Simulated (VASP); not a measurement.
TlAgI2, 8 atoms in the cell. It takes space group I-4 (No. 82, tetragonal). Conventional cell: a = 8.242 Å, b = 8.242 Å, c = 7.455 Å, α = 90.00°, β = 90.00°, γ = 90.00°. Around Tl (site symmetry 2) lie 8 I at 3.43 to 3.62 Å and 2 Tl at 3.63 to 3.83 Å. Ag (site symmetry -4) is surrounded by 4 I at 2.89 Å. Ag (site symmetry -4) has 4 I at 2.94 Å as nearest neighbours. I (site symmetry 1) has 2 Ag at 2.89 to 2.94 Å as nearest neighbours.  The cell isn't the ideal one: strained and moved within a subgroup.

| Item | Value |
| --- | --- |
| Program | VASP 6.6.1 |
| Task | single point |
| Functional | PBE |
| Dispersion | D3(BJ) |
| Potentials or basis | VASP PAW PBE potentials, release 64 (Tl_d, Ag, I) |
| Cutoff | 520 eV |
| k mesh | 6 × 6 × 6 |
| Occupations | gaussian, width 0.02 eV |
| Spin | no spin polarisation |
| Dipole correction | no |
| Further INCAR settings | ALGO = Fast; EDIFF = 1e-07; NBANDS = 48 |

Potentials or basis: VASP PAW PBE potentials, release 64 (Tl_d, Ag, I).

Run with:

```sh
$ cat potpaw_PBE.64/Tl_d/POTCAR potpaw_PBE.64/Ag/POTCAR potpaw_PBE.64/I/POTCAR > POTCAR
$ mpirun -np 1 vasp_std > vasp.out
```

Hardware: 1 thread of AMD EPYC 9R45 96-Core Processor (Zen 5) (shared host).

Q: Estimate the wall time of this run.

A: Run time: 6.4 min on 1 thread of AMD EPYC 9R45 96-Core Processor (Zen 5), with other jobs on the host, peak memory 0.61 GiB. Counts: scf iterations 16, k points 36.
